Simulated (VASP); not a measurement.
Zr3HC2:

```
CELL_PARAMETERS angstrom
3.35958 0.00000 0.00000
-1.67979 2.90948 0.00000
0.00000 0.00000 8.02385
ATOMIC_POSITIONS crystal
Zr 0.00000 0.00000 0.50000
Zr 0.33333 0.66667 0.17808
Zr 0.66667 0.33333 0.82191
H 0.00000 0.00000 0.00000
C 0.33333 0.66667 0.67558
C 0.66667 0.33333 0.32442
```

- Program: VASP 6.6.1
- Task: relaxation of cell and atoms
- Functional: PBEsol
- Potentials or basis: VASP PAW PBE potentials, release 64 (Zr_sv, H, C)
- Cutoff: 600 eV
- k mesh: 7 × 7 × 3
- Occupations: gaussian, width 0.02 eV
- Spin: no spin polarisation

At the start: pressure -6.8 GPa; volume 13.07 Å³/atom.

Problem. Where does the relaxation end?

Solution. Over 5 steps the energy falls by 10.6 meV/atom and the volume is 12.59 Å³/atom (-3.7 %); space group P-3m1 (No. 164, to 0.1 Å) before and after.

Step by step:
| step | energy change (eV) | largest force (eV/Å) | pressure (GPa) | volume (Å³) |
| --- | --- | --- | --- | --- |
| 1 | 0.0000 | 0.3558 | -6.76 | 78.43 |
| 2 | 0.0514 | 0.8209 | 10.44 | 72.33 |
| 3 | -0.0620 | 0.1319 | -0.19 | 75.75 |
| 4 | -0.0620 | 0.1340 | -0.05 | 75.70 |
| 5 | -0.0635 | 0.0168 | 0.05 | 75.56 |

Final structure:
```
Zr H C
1.0
     3.31741    0.00000    0.00000
    -1.65871    2.87296    0.00000
     0.00000    0.00000    7.92823
Zr H C
3 1 2
Direct
  0.00000 0.00000 0.50000
  0.33333 0.66667 0.17838
  0.66667 0.33333 0.82162
  0.00000 0.00000 0.00000
  0.33333 0.66667 0.67475
  0.66667 0.33333 0.32525
```

Caveat: the PAW data sets were made with another functional, which shifts forces and pressure a little; an odd number of electrons without spin polarisation forces a metal; a magnetic or distorted state may lie lower.

Time and hardware: the PBEsol cell relaxation behind this (6 atoms in its input) took 2.5 min of wall time on one MPI rank of AMD EPYC 9R45 (Zen 5). Launch command: `mpirun -np 1 vasp_std > vasp.out`. The host was shared with other jobs, which can slow a run.
